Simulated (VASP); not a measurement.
# TiMo59S119 (a cell with a defect) in VASP: a series of runs

The runs below take TiMo59S119 (a cell with a defect) through single point, with PBE.

Program: VASP 6.6.1. These are calculated values, not measurements. Logs are shortened: lines on timing, memory, paths and dates and some standing lists are left out, and cuts for length are marked.

**1. The cell of the first run**

The cell holds a defect, 179 atoms: a = 15.612 Å, b = 16.224 Å, c = 12.083 Å, α = 90.00°, β = 90.00°, γ = 90.00°.

**2. Single point, PBE**

Input file INCAR:

```
  ALGO = Normal
  EDIFF = 1E-6
  ENCUT = 400
  GGA = PE
  GGA_COMPAT = F
  ISIF = 2
  ISMEAR = 0
  LASPH = T
  LCHARG = F
  LREAL = Auto
  LUSENCCL = F
  LWAVE = F
  NBANDS = 871
  NELM = 120
  PREC = Accurate
  SIGMA = 0.01
```

Input file KPOINTS:

```
k-points
0
Gamma
  1 1 1
```

Input file POSCAR:

```
TiMo59S119
1.0
   15.6116446600      0.0000001400      0.0000000000
   -0.0000001500     16.2240970400      0.0000000000
    0.0000000000      0.0000000000     12.0827026900
Mo S Ti
59 119 1
Direct
   -0.0000932120      0.2225385588      0.2512848296
    0.1000189551      0.0559811945      0.2510000728
   -0.0001498793      0.1113938343      0.7502953469
    0.0998810146      0.2780503033      0.7502254371
    0.0004455564      0.5562909521      0.2509349165
    0.1001313939      0.3895663773      0.2512513003
[... 171 lines left out ...]
    0.8998735403      0.9446787086      0.1205780807
    0.5982531012      0.5564922939      0.2437024308
```

Potentials or basis: VASP PAW PBE potentials, release 64 (Mo_sv, S, Ti_sv).

Run with:

```bash
$ cat potpaw_PBE.64/Mo_sv/POTCAR potpaw_PBE.64/S/POTCAR potpaw_PBE.64/Ti_sv/POTCAR > POTCAR
$ mpirun -np 1 vasp_gam > vasp.out
```

OUTCAR:

```text
EDIFF = 1E-6
   ENCUT = 400
   GGA = PE
   ISIF = 2
   ISMEAR = 0
   LASPH = T
   LREAL = Auto
   NELM = 120
   PREC = Accurate

 ion  position               nearest neighbor table
   1  1.000  0.223  0.251-  66 2.39 162 2.39  62 2.39  67 2.39 158 2.39  63 2.39   2 3.12  48 3.13
                            53 3.13  49 3.13   6 3.13  13 3.13
   2  0.100  0.056  0.251-  90 2.39  62 2.39  83 2.39  66 2.39  79 2.39  86 2.39   1 3.12  14 3.12
                             9 3.12  49 3.12  21 3.13  13 3.13
   3  1.000  0.111  0.750-  60 2.39 156 2.39  61 2.39  65 2.39 160 2.39  64 2.39   4 3.12  15 3.12
                            50 3.12  12 3.12  51 3.12  59 3.12
   4  0.100  0.278  0.750-  60 2.39  84 2.39  88 2.39  73 2.39  69 2.39  64 2.39   7 3.12   3 3.12
                            19 3.12  15 3.12  16 3.12  51 3.12
   5  0.000  0.556  0.251-  75 2.39 170 2.39  70 2.39  74 2.39 166 2.39  71 2.40  10 3.12  57 3.12
                             6 3.12  52 3.12  17 3.13  53 3.13
   6  0.100  0.390  0.251-  98 2.39  74 2.39  67 2.39  63 2.39  70 2.39  94 2.40   5 3.12  13 3.13
                            17 3.13   1 3.13  53 3.13  18 3.13
   7  1.000  0.445  0.750-  72 2.39  69 2.39 164 2.39  68 2.39  73 2.39 168 2.39   8 3.12  51 3.12
                             4 3.12  55 3.12  19 3.12  54 3.12
   8  0.100  0.611  0.750-  68 2.39  81 2.39  96 2.39  77 2.39  72 2.39  92 2.39   7 3.12  19 3.12
                            23 3.12  11 3.12  55 3.12  20 3.13
   9  0.000  0.889  0.250-  78 2.39  82 2.39 178 2.39  79 2.39  83 2.39 174 2.39  49 3.12  10 3.12
                            21 3.12  57 3.12   2 3.12  56 3.13
  10  0.100  0.723  0.250- 102 2.39  75 2.39 106 2.39  71 2.39  82 2.39  78 2.39  21 3.12   5 3.12
                             9 3.12  17 3.12  57 3.12  22 3.13
  11  1.000  0.778  0.750-  81 2.39  76 2.39 176 2.39  77 2.39  80 2.39 172 2.39  55 3.12  58 3.12
                            59 3.12  12 3.12   8 3.12  23 3.12
  12  0.100  0.945  0.750- 104 2.39  61 2.39  76 2.39  80 2.39 100 2.39  65 2.39  59 3.12   3 3.12
                            15 3.12  24 3.12  11 3.12  23 3.12
  13  0.200  0.223  0.251-  91 2.39  63 2.39  67 2.39  90 2.39  86 2.39  87 2.40  25 3.12   6 3.13
                             2 3.13   1 3.13  14 3.13  18 3.14
  14  0.300  0.055  0.251- 114 2.39 107 2.39 110 2.39  86 2.39  90 2.39 103 2.40  21 3.12  26 3.12
                             2 3.12  25 3.13  33 3.13  13 3.13
  15  0.200  0.111  0.750-  61 2.39  89 2.39  84 2.39  85 2.39  65 2.39  88 2.39  27 3.12   4 3.12
                             3 3.12  12 3.12  24 3.12  16 3.12
  16  0.300  0.278  0.750-  84 2.39 112 2.39 108 2.39  97 2.39  88 2.39  93 2.39  19 3.12  28 3.12
                            27 3.12   4 3.12  15 3.12  31 3.12
  17  0.201  0.556  0.250-  98 2.39  71 2.39  94 2.39  75 2.39  99 2.40  95 2.42  22 3.11  18 3.11
                            10 3.12   5 3.13   6 3.13  29 3.13
  18  0.301  0.390  0.250-  98 2.39  94 2.39  91 2.39 121 2.39  87 2.39 118 2.42  30 3.10  17 3.11
                             6 3.13  25 3.13  13 3.14  29 3.16
  19  0.200  0.445  0.750-  96 2.39  69 2.39  97 2.39  92 2.39  93 2.39  73 2.39   8 3.12  16 3.12
                             4 3.12  20 3.12  31 3.12   7 3.12
  20  0.300  0.611  0.750-  92 2.39 105 2.39 101 2.39 119 2.39  96 2.39 116 2.40  32 3.12  35 3.12
                            31 3.12  19 3.12  23 3.12   8 3.13
  21  0.200  0.889  0.250- 102 2.39 107 2.39 103 2.39  79 2.39 106 2.39  83 2.39  14 3.12  10 3.12
                            33 3.12   9 3.12   2 3.13  22 3.13
[... 193 lines left out ...]
 177  0.800  0.778  0.120-  56 2.39  45 2.39  57 2.39
 178  0.900  0.945  0.121-  49 2.39   9 2.39  56 2.39
 179  0.598  0.556  0.244- 122 2.36 145 2.37 146 2.37 142 2.38 141 2.38  34 3.07  29 3.08  45 3.11
                            30 3.11  41 3.15  52 3.16

  LATTYP: Found a simple orthorhombic cell.
 ALAT       =    12.0827026900
 B/A-ratio  =     1.2920656132
 C/A-ratio  =     1.3427539729

  Lattice vectors:

 A1 = (   0.0000000000,   0.0000000000,  12.0827026900)
 A2 = (  15.6116446600,   0.0000001400,   0.0000000000)
 A3 = (  -0.0000001500,  16.2240970400,   0.0000000000)

Analysis of symmetry for initial positions (statically):
=====================================================================
 Subroutine PRICEL returns:
 Original cell was already a primitive cell.

 Routine SETGRP: Setting up the symmetry group for a
 simple orthorhombic supercell.

 Subroutine GETGRP returns: Found  1 space group operations
 (whereof  1 operations were pure point group operations)
 out of a pool of  8 trial point group operations.

The static configuration has the point symmetry C_1 .

Analysis of symmetry for dynamics (positions and initial velocities):
=====================================================================
 Subroutine PRICEL returns:
 Original cell was already a primitive cell.

 Routine SETGRP: Setting up the symmetry group for a
 simple orthorhombic supercell.

 Subroutine GETGRP returns: Found  1 space group operations
 (whereof  1 operations were pure point group operations)
 out of a pool of  8 trial point group operations.

The dynamic configuration has the point symmetry C_1 .

 Subroutine INISYM returns: Found  1 space group operations
 (whereof  1 operations are pure point group operations),
 and found     1 'primitive' translations

----------------------------------------------------------------------------------------

                                     Primitive cell

  volume of cell :    3060.3654

  direct lattice vectors                    reciprocal lattice vectors
    15.611644660  0.000000140  0.000000000     0.064054750  0.000000001 -0.000000000
    -0.000000150 16.224097040  0.000000000    -0.000000001  0.061636712  0.000000000
     0.000000000  0.000000000 12.082702690     0.000000000 -0.000000000  0.082762940

  length of vectors
    15.611644660 16.224097040 12.082702690     0.064054750  0.061636712  0.082762940

  position of ions in fractional coordinates (direct lattice)
     0.999906788  0.222538559  0.251284830
     0.100018955  0.055981194  0.251000073
     0.999850121  0.111393834  0.750295347
     0.099881015  0.278050303  0.750225437
     0.000445556  0.556290952  0.250934917
     0.100131394  0.389566377  0.251251300
[... 103 lines left out ...]
     0.399993342  0.111122320  0.380842517
     0.499845196  0.279218666  0.379392628
   k-points           NKPTS =      1   k-points in BZ     NKDIM =      1   number of bands    NBANDS=    871
   number of dos      NEDOS =    301   number of ions     NIONS =    179
   total plane-waves  NPLWV = 933120
   dimension x,y,z NGX =   108 NGY =  108 NGZ =   80
   dimension x,y,z NGXF=   216 NGYF=  216 NGZF=  160
   ions per type =              59 119   1
   NGX,Y,Z   is equivalent  to a cutoff of  11.50, 11.07, 11.01 a.u.
   NGXF,Y,Z  is equivalent  to a cutoff of  23.00, 22.13, 22.01 a.u.
 SYSTEM =  unknown system
   PREC   = accura    normal or accurate (medium, high low for compatibility)
   ISTART =      0    job   : 0-new  1-cont  2-samecut
   ICHARG =      2    charge: 1-file 2-atom 10-const
   ISPIN  =      1    spin polarized calculation?
   LNONCOLLINEAR =      F non collinear calculations
   LSORBIT =      F    spin-orbit coupling
   LASPH  =      T    aspherical Exc in radial PAW
   ENCUT  =  400.0 eV  29.40 Ry    5.42 a.u.  25.46 26.46 19.70*2*pi/ulx,y,z
   NELM   =    120;   NELMIN=  2; NELMDL= -5     # of ELM steps
   EDIFF  = 0.1E-05   stopping-criterion for ELM
   LREAL  =      T    real-space projection
   EDIFFG = 0.1E-04   stopping-criterion for IOM
   NSW    =      0    number of steps for IOM
   IBRION =     -1    ionic relax: 0-MD 1-quasi-New 2-CG
   NFREE  =      0    steps in history (QN), initial steepest desc. (CG)
   ISIF   =      2    stress and relaxation
   ISYM   =      2    0-nonsym 1-usesym 2-fastsym
   POTIM  = 0.5000    time-step for ionic-motion
   TEBEG  =    0.0;   TEEND  =   0.0 temperature during run
   PSTRESS=    0.0 pullay stress
   NELECT =    1552.0000    total number of electrons
   NUPDOWN=      -1.0000    fix difference up-down
   EMIN   =  10.00;   EMAX   =-10.00  energy-range for DOS
   EFERMI =   0.00;   METHOD = LEGACY
   ISMEAR =     0;   SIGMA  =   0.01  broadening in eV -4-tet -1-fermi 0-gaus
   EFERMI_NEDOS =   21; number of points for ismear=-14 and -15
   IALGO  =     38    algorithm
   IMIX   =      4    mixing-type and parameters
     AMIX     =   0.40;   BMIX     =  1.00
     AMIX_MAG =   1.60;   BMIX_MAG =  1.00
  volume/ion in A,a.u.               =      17.10       115.38
  Fermi-wavevector in a.u.,A,eV,Ry     =   1.305512  2.467061 23.189259  1.704362
  Thomas-Fermi vector in A             =   2.436376
   LORBIT       =      0    0 simple, 1 ext, 2 COOP (PROOUT), +10 PAW based schemes
   GGA     = PE    functional components
   LHFCALC =     F    Hartree Fock is set to
   AEXX    =    0.0000 exact exchange contribution
   IVDW    =     0    specifies the selected vdW correction
   LEPSILON=     F    determine dielectric tensor
   LRPA    =     F    only Hartree local field effects (RPA)
 non-spin polarized calculation
 Gauss-broadening in eV      SIGMA  =   0.01
  energy-cutoff  :      400.00
  volume of cell :     3060.37
 maximum number of plane-waves:     27791
 NGX is ok and might be reduce to   108
   NGX = 51   NGY = 53   NGZ = 39

 number of electron    1552.0000400 magnetization

 Free energy of the ion-electron system (eV)
  ---------------------------------------------------
  ext. energy  EPLUGINS =         0.00000000
  ---------------------------------------------------
  free energy    TOTEN  =     -1294.40416773 eV

  energy without entropy =    -1294.40416773  energy(sigma->0) =    -1294.40416773

 E-fermi :   7.9079     XC(G=0): -11.0712

 val. band max:        7.8418109203   @ k =   0.0000   0.0000   0.0000
 cond. band min:       8.1079802036   @ k =   0.0000   0.0000   0.0000
 fundamental gap:      0.2661692833
 Fermi energy:         7.9078713763

 k-point     1 :       0.0000    0.0000    0.0000
  band No.  band energies     occupation
      1     -53.5163      2.00000
      2     -53.5034      2.00000
      3     -53.5031      2.00000
      4     -53.5025      2.00000
      5     -53.5001      2.00000
      6     -53.4911      2.00000
[... 780 lines left out ...]
    787       9.1683      0.00000
    788       9.2092      0.00000
 [bands above 788 left out]

------------------------ aborting loop because EDIFF is reached ----------------------------------------

  FORCE on cell =-STRESS in cart. coord.  units (eV):
  Direction    XX          YY          ZZ          XY          YZ          ZX
  --------------------------------------------------------------------------------------
  -------------------------------------------------------------------------------------
  Total      125.4151348    125.4571207     83.3832866     -0.4643374      0.0827469     -0.1245283
  in kB       65.6579395     65.6799201     43.6532225     -0.2430922      0.0433200     -0.0651936
  external PRESSURE =      58.3303607 kB  Pullay stress =       0.0000000 kB

 VOLUME and BASIS-vectors are now :
 -----------------------------------------------------------------------------
  energy-cutoff  :      400.00
  volume of cell :     3060.37
      direct lattice vectors                 reciprocal lattice vectors
    15.611644660  0.000000140  0.000000000     0.064054750  0.000000001 -0.000000000
    -0.000000150 16.224097040  0.000000000    -0.000000001  0.061636712  0.000000000
     0.000000000  0.000000000 12.082702690     0.000000000 -0.000000000  0.082762940

 POSITION                                       TOTAL-FORCE (eV/Angst)
 -----------------------------------------------------------------------------------
     15.61019      3.61049      3.03620         0.000177     -0.000087     -0.001172
      1.56146      0.90824      3.03276        -0.000158     -0.000236      0.000058
     15.60930      1.80726      9.06560        -0.000793      0.000283     -0.000040
      1.55931      4.51112      9.06475         0.000533      0.000596     -0.000110
      0.00696      9.02532      3.03197         0.001392     -0.001233     -0.001488
      1.56322      6.32036      3.03579        -0.000457     -0.000108     -0.001342
[... 171 lines left out ...]
     14.04851     15.32656      1.45691        -0.000294      0.000208      0.012365
      9.33971      9.02859      2.94458        -0.014493      0.024124     -0.003042
 -----------------------------------------------------------------------------------
    total drift:                                0.010978     -0.014081     -0.002949

  FREE ENERGIE OF THE ION-ELECTRON SYSTEM (eV)
  ---------------------------------------------------
  free  energy   TOTEN  =     -1294.4041677329 eV

  energy  without entropy=    -1294.4041677329  energy(sigma->0) =    -1294.40416773
```

Wall time 4.2 min (1 × NVIDIA H100 80GB with 1 thread of AMD EPYC 7R13 (Zen 3), shared host); peak memory 2.5 GiB.

Results:

```yaml
Free_energy: -1294.4042 eV
Pressure: 5.8 GPa
Largest_force: 0.031 eV/Å
```

Caveat: the k points lie up to 0.52 Å⁻¹ apart.

**3. Single point, PBE**

Input file INCAR:

```
SYSTEM = TiMo59S119
ALGO     = Normal         ! electronic algorithm
EDIFF    = 1E-6           ! SCF threshold, eV
ENCUT    = 400            ! plane-wave cutoff, eV
GGA      = PE             ! functional
GGA_COMPAT= .FALSE.      
ISIF     = 2              ! what is computed and relaxed
ISMEAR   = 0              ! smearing method
LASPH    = .TRUE.         ! aspherical terms in the spheres
LCHARG   = .FALSE.        ! write CHGCAR
LREAL    = Auto         
LUSENCCL = .FALSE.      
LWAVE    = .FALSE.        ! write WAVECAR
NBANDS   = 871            ! bands
NELM     = 120            ! most SCF steps
PREC     = Accurate       ! precision mode
SIGMA    = 0.01           ! smearing width, eV
```

Input file KPOINTS:

```
k-points
0
G
  1 1 1
  0 0 0
```

Changes to POSCAR since step 2:

```diff
@@ -2,5 +2,5 @@
 1.0
-   15.6116446600      0.0000001400      0.0000000000
-   -0.0000001500     16.2240970400      0.0000000000
-    0.0000000000      0.0000000000     12.0827026900
+   15.6116446604      0.0000001412      0.0000000000
+   -0.0000001467     16.2240970449      0.0000000000
+    0.0000000000      0.0000000000     12.0827026882
 Mo S Ti
```

Potentials or basis: VASP PAW PBE potentials, release 64 (Mo_sv, S, Ti_sv).

Run with:

```bash
$ cat potpaw_PBE.64/Mo_sv/POTCAR potpaw_PBE.64/S/POTCAR potpaw_PBE.64/Ti_sv/POTCAR > POTCAR
$ mpirun -np 1 vasp_gam > vasp.out
```

Wall time 4.2 min (1 × NVIDIA H100 80GB with 1 thread of AMD EPYC 7R13 (Zen 3), shared host); peak memory 2.5 GiB.

The run converged. Its results:

```yaml
Free_energy: -1294.4042 eV
Pressure: 5.8 GPa
Largest_force: 0.031 eV/Å
```

Stress tensor (GPa, compression positive):
```
 6.57 -0.02 -0.01
-0.02  6.57  0.00
-0.01  0.00  4.37
```

Levels at points of the mesh, in eV from the Fermi level:
| k point | band 773 | band 774 | band 775 | band 776 | band 777 | band 778 | band 779 | band 780 |
| --- | --- | --- | --- | --- | --- | --- | --- | --- |
| (0.00, 0.00, 0.00) | -0.41 | -0.30 | -0.25 | -0.07 | 0.20 | 0.98 | 1.00 | 1.06 |

Caveat: the k points lie up to 0.52 Å⁻¹ apart.
